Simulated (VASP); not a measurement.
## The (0 0 1) face of CuRhO2: relaxation and electronic structure

How does the (0 0 1) face of CuRhO2 behave as a surface? The start is a cell from a database of measured crystal structures.

Main program and level: VASP 6.6.1; PBEsol, no spin polarisation; plane waves and PAW (Rh, Cu, O), in the first sound run; inputs show where later runs differ.

Most raw output is cut from this account.

The database entry behind the starting cell differs from later determinations by our own check (c about 0.4 % long), so it need not match the best structure at ambient conditions.

### Step 1. Starting point

The structure is trigonal, space group R-3m (No. 166). The conventional cell has a = 3.075 Å, b = 3.075 Å, c = 17.165 Å, α = 90.00°, β = 90.00°, γ = 120.00°. Nearest to Rh lie 6 O at 2.02 Å. Nearest to Cu lie 2 O at 1.91 Å. Nearest to O lie 1 Cu at 1.91 Å and 3 Rh at 2.02 Å. Farther neighbours and most contacts between anions are not listed.

Coordinates:

```cif
data_structure
_symmetry_space_group_name_H-M 'P 1'
_symmetry_Int_Tables_number 1
_cell_length_a 5.9908
_cell_length_b 5.9908
_cell_length_c 5.9908
_cell_angle_alpha 29.742
_cell_angle_beta 29.742
_cell_angle_gamma 29.742
_cell_volume 46.85
loop_
_atom_site_label
_atom_site_type_symbol
_atom_site_fract_x
_atom_site_fract_y
_atom_site_fract_z
_atom_site_occupancy
Rh1 Rh 0.50000 0.50000 0.50000 1
Cu2 Cu 0.00000 0.00000 0.00000 1
O3 O 0.88900 0.88900 0.88900 1
O4 O 0.11100 0.11100 0.11100 1
```

### Step 2. The bulk reference

The surface energy counts from the bulk crystal, run with the slab's cutoff and functional on a dense mesh.

INCAR reads:

```
SYSTEM = CuRhO2
PREC = Normal
ENCUT = 400
EDIFF = 1E-05
NELM = 120
ISMEAR = 0
SIGMA = 0.05
LREAL = .FALSE.
ALGO = Fast
GGA = PS
NBANDS = 22
LORBIT = 11
LWAVE = .FALSE.
LCHARG = .FALSE.
KPAR = 2
```

POSCAR reads:

```
CuRhO2
1.0
    1.5375000000      0.8876760389      5.7216666667
   -1.5375000000      0.8876760389      5.7216666667
    0.0000000000     -1.7753520778      5.7216666667
Rh Cu O
1 1 2
Direct
    0.5000000000      0.5000000000      0.5000000000
    0.0000000000      0.0000000000      0.0000000000
    0.8890000000      0.8890000000      0.8890000000
    0.1110000000      0.1110000000      0.1110000000
```

KPOINTS reads:

```
Automatic mesh
0
Gamma
15 15 15
0 0 0
```

PAW data sets: Rh, Cu and O (PBE family, release 64).

On the command line:

```sh
> mpirun -np 2 vasp_std
```

It took 6 min on 2 MPI ranks of AMD EPYC 7R43, shared host; peak memory 0.67 GiB; 12 min of CPU time.

This run has no spin polarisation, although Rh and Cu can carry a moment. The gap is read on the k-mesh alone, so it is an upper bound where the band edges lie off the mesh. LASPH is off, so gradient terms of the non-spherical density inside the spheres are left out; for open d or f shells this can shift gaps and moments. The PAW data sets were made with PBE, which is usual practice but a small mismatch for other functionals.

This step gave:

| Property | Result |
| --- | --- |
| electronic cycles | 16 |
| electrons | 32 |
| free energy (TOTEN) | -25.42 eV |
| Fermi energy | 6.251 eV |
| metallic | no |
| gap on the k-mesh | 0.6216 eV |
| least direct gap on the k-mesh | 1.002 eV |

Force by atom:

```csv
atom,x (eV/Å),y (eV/Å),z (eV/Å),size
Rh1,0.00,0.00,0.00,0.00
Cu2,0.00,0.00,0.00,0.00
O3,0.00,0.00,1.27,1.27
O4,0.00,0.00,-1.27,1.27
```

Energy at zero smearing: -25.41675 eV.

### Step 3. Relaxing the slab

This step: PBEsol, no spin polarisation; plane waves and PAW (O, Rh, Cu) (VASP 6.6.1).

System of this step: CuRhO2. The cell holds 8 atoms: 4 O, 2 Rh and 2 Cu. Its edges and angles: a = 3.075 Å, b = 3.075 Å, c = 24.538 Å, α = 90.0°, β = 90.0°, γ = 120.0°. It derives from CuRhO2. the (0 0 1) slab of CuRhO2, cut from the database cell. Vacuum lies along c.

The free atoms relax, while those held by selective dynamics keep their cut positions.

Edit INCAR of step 2 so:

```diff
@@ -10,3 +10,3 @@
 GGA = PS
-NBANDS = 22
+NBANDS = 40
 LORBIT = 11
@@ -15 +15,10 @@
 KPAR = 2
+IBRION = 2
+NSW = 40
+ISIF = 2
+EDIFFG = -0.03
+POTIM = 0.4
+MAXMIX = 40
+IDIPOL = 3
+LDIPOL = .TRUE.
+DIPOL = 0.5 0.5 0.49
```

POSCAR reads:

```
CuRhO2
1.0
    3.0750008155      0.0000000000      0.0000000000
   -1.5375004078      2.6630288230      0.0000000000
    0.0000000000      0.0000000000     24.5380238900
O Rh Cu
4 2 2
Selective dynamics
Direct
    0.0000000000      0.0000000000      0.3056480800  F F F
    0.6666666700      0.3333333300      0.3835287600  F F F
    0.6666666700      0.3333333300      0.5388237500  T T T
    0.3333333300      0.6666666700      0.6167044200  T T T
    0.3333333300      0.6666666700      0.3445884200  F F F
    0.0000000000      0.0000000000      0.5777640800  T T T
    0.6666666700      0.3333333300      0.4611762500  F F F
    0.3333333300      0.6666666700      0.6943519200  T T T
```

KPOINTS reads:

```
Automatic mesh
0
Gamma
10 10 1
0 0 0
```

The projector-augmented-wave data sets are O, Rh and Cu (PBE family, release 64).

On the command line:

```sh
> mpirun -np 2 vasp_std
```

Wall time 4.9 min (2 MPI ranks); peak memory 0.39 GiB.

The run keeps the 6 symmetry operations of its start, so it cannot find a distortion of lower symmetry.

Step by step:

```csv
step,energy less that of the first step (eV),largest force (eV/Å)
1,0.0000,1.3334
2,-0.0440,0.4381
3,-0.0449,0.5312
4,-0.0512,0.1785
5,-0.0512,0.1856
6,-0.0524,0.0788
7,-0.0526,0.0368
8,-0.0527,0.0410
9,-0.0528,0.0283
```

The atoms that moved most (Å):

```csv
atom,dx,dy,dz,length
O3,0.000,0.000,-0.074,0.074
Rh6,0.000,0.000,-0.019,0.019
O4,0.000,0.000,0.016,0.016
Cu8,0.000,0.000,0.010,0.010
```

The relaxed structure:

```cif
data_structure
_symmetry_space_group_name_H-M 'P 1'
_symmetry_Int_Tables_number 1
_cell_length_a 3.0750
_cell_length_b 3.0750
_cell_length_c 24.5380
_cell_angle_alpha 90.000
_cell_angle_beta 90.000
_cell_angle_gamma 120.000
_cell_volume 200.94
loop_
_atom_site_label
_atom_site_type_symbol
_atom_site_fract_x
_atom_site_fract_y
_atom_site_fract_z
_atom_site_occupancy
O1 O 0.00000 0.00000 0.30565 1
O2 O 0.66667 0.33333 0.38353 1
O3 O 0.66667 0.33333 0.53581 1
O4 O 0.33333 0.66667 0.61734 1
Rh5 Rh 0.33333 0.66667 0.34459 1
Rh6 Rh 0.00000 0.00000 0.57701 1
Cu7 Cu 0.66667 0.33333 0.46118 1
Cu8 Cu 0.33333 0.66667 0.69476 1
```

Numbers from this step:

```yaml
electronic_cycles: 99
electrons: 64
free_energy_toten: -49.15 eV
energy_at_zero_smearing: -49.15 eV
fermi_energy: -0.4167 eV
metallic: yes
dipole_moment: 0, 0, -0.1001 e·Å
```

The run ended after 9 ionic steps, 0.053 eV below its first step, once the forces on the free atoms met EDIFFG = -0.03.

VASP counts the dipole in electrons times Å, so a positive number points the physical dipole along −c.

### Step 4. Potential and states of the slab

A static run writes the electrostatic potential without exchange and correlation (LVHAR), which is flat in the vacuum and gives the level to count from. The dipole correction cancels the field that unlike faces would set up across the vacuum.

INCAR reads:

```
SYSTEM = CuRhO2
PREC = Normal
ENCUT = 400
EDIFF = 1E-06
NELM = 120
ISMEAR = 0
SIGMA = 0.05
LREAL = .FALSE.
ALGO = Fast
GGA = PS
NBANDS = 52
LORBIT = 11
LWAVE = .TRUE.
LCHARG = .TRUE.
IDIPOL = 3
LDIPOL = .TRUE.
DIPOL = 0.5 0.5 0.49
LVHAR = .TRUE.
LVACPOTAV = .TRUE.
LELF = .TRUE.
NEDOS = 1500
```

POSCAR reads:

```
CuRhO2
1.0
    3.0750008155      0.0000000000      0.0000000000
   -1.5375004078      2.6630288230      0.0000000000
    0.0000000000      0.0000000000     24.5380238900
O Rh Cu
4 2 2
Direct
    0.0000000000      0.0000000000      0.3056480800
    0.6666666700      0.3333333300      0.3835287600
    0.6666666700      0.3333333300      0.5358099505
    0.3333333300      0.6666666700      0.6173415012
    0.3333333300      0.6666666700      0.3445884200
    0.0000000000      0.0000000000      0.5770098693
    0.6666666700      0.3333333300      0.4611762500
    0.3333333300      0.6666666700      0.6947583307
```

KPOINTS is that of step 3.

On the command line:

```sh
> mpirun -np 2 vasp_std
```

Wall time 2.8 min (2 MPI ranks); peak memory 0.3 GiB.

The DOS at the Fermi level is high for the number of transition-metal atoms. It is one value on this mesh and may be a narrow spike; if it stands, a magnetic instability is possible, which a run without spin can't show.

Numbers from this step:

| Property | Result |
| --- | --- |
| electronic cycles | 42 |
| Fermi energy | -0.4331 eV |
| DOS at the Fermi level | 9.091 states/eV/cell |
| dipole moment | 0, 0, -0.1034 e·Å |
| vacuum levels | 4.451, 6.725 eV |
| work functions of the upper and lower face | 4.884, 7.158 eV |

The density of states has structure finer than the step of the table below, so its rows give means over 1 eV, whole bins alone (the curve runs from -12.0 to 7.97 eV). Peaks (eV: height): total -2.2: 15.0, -1.8: 27.4, -1.4: 17.9, -0.8: 15.5; O p -6.9: 4.83, -6.6: 4.93, -6.1: 4.90, -4.9: 5.09; Rh d -1.0: 8.78, -0.8: 9.71, -0.6: 6.11, 2.1: 5.94; Cu d -2.4: 6.42, -2.2: 11.1, -1.8: 22.5, -1.4: 9.37.

Table of density of states by energy, zero at the Fermi level; means over each step; values in states/eV/cell:

```csv
energy (eV),total,O p,Rh d,Cu d
-9,0,0,0,0
-8,1.68,0.687,0.381,0.0831
-7,6.79,2.91,1.97,0.250
-6,5.72,2.69,1.37,0.177
-5,4.30,2.25,0.556,0.301
-4,3.47,1.74,0.611,0.215
-3,4.33,1.17,0.420,1.57
-2,15.9,0.498,1.86,12.3
-1,11.2,1.12,5.82,3.17
0,3.77,0.729,1.78,0.472
1,1.54,0.198,0.575,0.150
2,5.52,1.33,2.75,0.234
3,3.49,0.981,1.21,0.189
4,0.954,0.101,0.0525,0.0649
5,1.17,0.0535,0.0147,0.0568
6,1.58,0.128,0.0302,0.102
7,2.61,0.162,0.0335,0.0999
```

The planar average of the electrostatic potential oscillates, so the rows of the table below give means over windows of 1 Å about each position, cut where the curve ends. Its maxima inside the range that stand out by 2 % of the span (Å: eV): 10.2: 2.55, 12.4: 2.21, 15.9: 2.57. Its minima: 8.5: -16.5, 11.3: -9.06, 14.2: -16.6, 17.1: -8.94.

Zero at the Fermi level. The planar average of the electrostatic potential by height; means over each step:

```csv
height (Å),planar average of the electrostatic potential (eV)
0,7.16
1,7.16
2,7.16
3,7.16
4,7.15
5,7.13
6,6.96
7,1.48
8,-12.8
9,-12.2
10,-0.0522
11,-5.91
12,-2.07
13,-4.74
14,-14.8
15,-8.82
16,0.666
17,-7.24
18,0.995
19,4.54
20,4.85
21,4.88
22,4.88
23,4.88
24,5.41
```

Density of states in the PAW spheres, an atom over height of the layer and energy from the Fermi level.

Values in states/eV, 22 rows by 8 columns, each cell a mean:
```
0.1 0.3 0.0 0.0 0.1 0.3 0.1 0.3
0.5 1.6 0.2 0.1 0.1 0.5 0.2 0.5
0.4 2.3 0.3 0.5 0.1 0.8 0.2 0.4
0.4 3.8 0.3 0.9 0.3 3.2 0.3 1.0
0.3 2.2 0.2 1.2 0.4 3.9 0.3 2.7
0.2 1.0 0.1 3.4 0.2 1.7 0.2 8.2
0.2 0.6 0.3 9.1 0.1 1.7 0.1 7.3
0.1 0.1 0.1 3.9 0.1 1.0 0.0 2.5
0.3 0.1 0.2 1.9 0.0 0.2 0.0 0.7
1.0 0.5 0.5 1.0 0.1 0.1 0.0 0.4
0.8 0.5 0.4 0.5 0.0 0.0 0.0 0.1
1.1 0.8 0.4 0.2 0.1 0.0 0.1 0.0
1.1 0.9 0.4 0.2 0.4 0.2 0.4 0.1
0.5 0.5 0.2 0.4 1.2 0.5 1.3 0.3
0.5 0.6 0.3 0.3 0.8 0.4 0.8 0.1
0.1 0.2 0.3 0.1 0.4 0.4 0.4 0.0
0.3 0.8 1.0 0.2 0.6 0.5 0.5 0.1
0.6 1.6 1.3 0.2 0.6 1.0 1.1 0.2
0.3 1.2 1.1 0.3 0.9 1.4 0.8 0.1
0.2 1.1 1.0 0.3 1.1 1.5 0.9 0.1
0.1 0.4 0.4 0.2 0.6 0.9 0.7 0.1
0.0 0.1 0.1 0.3 0.7 0.8 0.4 0.1
```
Columns: height of the layer (Å) from 7.5 to 17 (not evenly spaced); rows upwards: energy from the Fermi level (eV) from -7.9 to 0.5.

Force by atom:

```csv
atom,x (eV/Å),y (eV/Å),z (eV/Å),size
O1,0.00,0.00,1.03,1.03
O2,0.00,0.00,1.38,1.38
O3,0.00,0.00,0.00,0.00
O4,0.00,0.00,-0.02,0.02
Rh5,0.00,0.00,-1.56,1.56
Rh6,0.00,0.00,-0.03,0.03
Cu7,0.00,0.00,-0.77,0.77
Cu8,0.00,0.00,-0.03,0.03
```

ELF in the ca plane at fractional y = 0.667, with atoms of O and Rh and Cu within 0.2 Å of it. It is the smooth field of the valence electrons, not physical close to the nuclei.

Ten even steps from '0' (0.00) to '9' (0.80), each cell a mean:
```
00000000001235642125641122213553233210012222
00000000013246652125641122213564233210012222
00000000010023332223321122211332222442112222
00000000000001221112210112110111137997211111
00000000000001320002310111100000159789310001
00000000000001320003310111100000159789410001
00000000000001221012110112110001138998211011
00000000002123332222321122211232223553112221
```
Columns run along c (16.0 Å, from fractional 0.10 to 0.75 of the cell), rows up along a (3.1 Å). Atoms in or near the plane, at fractional coordinates: O at (0.62, 0.33), Rh at (0.34, 0.33), Cu at (0.69, 0.33).

Electrostatic potential energy in the ca plane at fractional y = 0.667, with atoms of O and Rh and Cu within 0.2 Å of it. With pseudopotentials it is smooth inside the atoms' cores, unlike the true potential.

Ten even steps from '0' (-51 eV) to '9' (7 eV), each cell a mean:
```
99999999999999999999988888899887889987556899
99999999999999999999988888899877789887556899
99999999999999999999987678899988899988777889
99999999999999999999862015899999999999888668
99999999999999999999830002799999999999985004
99999999999999999999830002799999999999984004
99999999999999999999851014899999999999887448
99999999999999999999986568899988899998777889
```
Columns run along c (16.0 Å, from fractional 0.00 to 0.65 of the cell; values clipped at the 3rd and 97th percentile), rows up along a (3.1 Å). Atoms in or near the plane, at fractional coordinates: O at (0.62, 0.33), Rh at (0.34, 0.33).

Valence density in the ca plane at fractional y = 0.667, with atoms of O and Rh and Cu within 0.2 Å of it. It is the smooth field of the valence electrons, not physical close to the nuclei.

Ten steps, logarithmic in the rise over the least value, from '0' (0 e/Å³) to '9' (13 e/Å³), each cell a mean:
```
00000000000012332223221222212333443210011110
00000000000012332223221233212333443210011110
00000000000001233333211122111223333221122210
00000000000001245553211111100111235553256631
00000000000001356764210011000001247874489952
00000000000001356764210000000001247874489962
00000000000001245653210111100111235653357631
00000000000001233432211122111222333321123211
```
Columns run along c (16.0 Å, from fractional 0.10 to 0.75 of the cell), rows up along a (3.1 Å). Atoms in or near the plane, at fractional coordinates: O at (0.62, 0.33), Rh at (0.34, 0.33), Cu at (0.69, 0.33).

The map of layer states is cut here 0.5 eV above the Fermi level, so it leaves out the states above that.

The vacuum level lies 4.88 eV above the Fermi level at the upper face; the two faces differ by 2.27 eV, the step that the slab's dipole of -0.103 e·Å makes.

VASP counts the dipole in electrons times Å, so a positive number points the physical dipole along −c.

The program found no field-free point at its default tolerance, and its printed vacuum level lies off the flat part of the planar average, by -0.04 eV at the upper face; the levels here are read from the flat part.

On this mesh the fine structure of the density of states is sampling noise, and high empty states may be cut by the number of bands.

### Step 5. Tunnelling image, filled states within 0.5 eV

A partial density over this window, at constant height above the top atom, is the Tersoff-Hamann picture of a tunnelling image.

INCAR reads:

```
SYSTEM = CuRhO2
PREC = Normal
ENCUT = 400
EDIFF = 1E-05
NELM = 120
ISMEAR = 0
SIGMA = 0.05
LREAL = .FALSE.
ALGO = Fast
GGA = PS
NBANDS = 52
LWAVE = .FALSE.
LCHARG = .FALSE.
ISTART = 1
LPARD = .TRUE.
NBMOD = -3
EINT = -0.5 0
LSEPB = .FALSE.
LSEPK = .FALSE.
```

POSCAR is that of step 4.

KPOINTS is that of step 4.

The run starts from files that an earlier step left in the folder.

On the command line:

```sh
> mpirun -np 2 vasp_std
```

Wall time 4.2 s (2 MPI ranks); 6 s of CPU time.

[end of part 1 of 2]

[Lines on the potential files, build, host, timing and source positions are cut from VASP's logs without a mark.]

[Logs are printed without paths, hosts, clocks, repeated set-up lines and the standing remarks that a program may print on its own settings, such as how far it seeks lower states.]

[Hosts, paths, dates, database ids (printed as entryN), source tags and the programs' standing remarks are cut or masked in the printed files.]

[Runs that stopped without an error message from VASP are left out.]

[In band tables of VASP the shares of atoms and orbitals are scaled to a sum of 1 inside the atoms' spheres.]
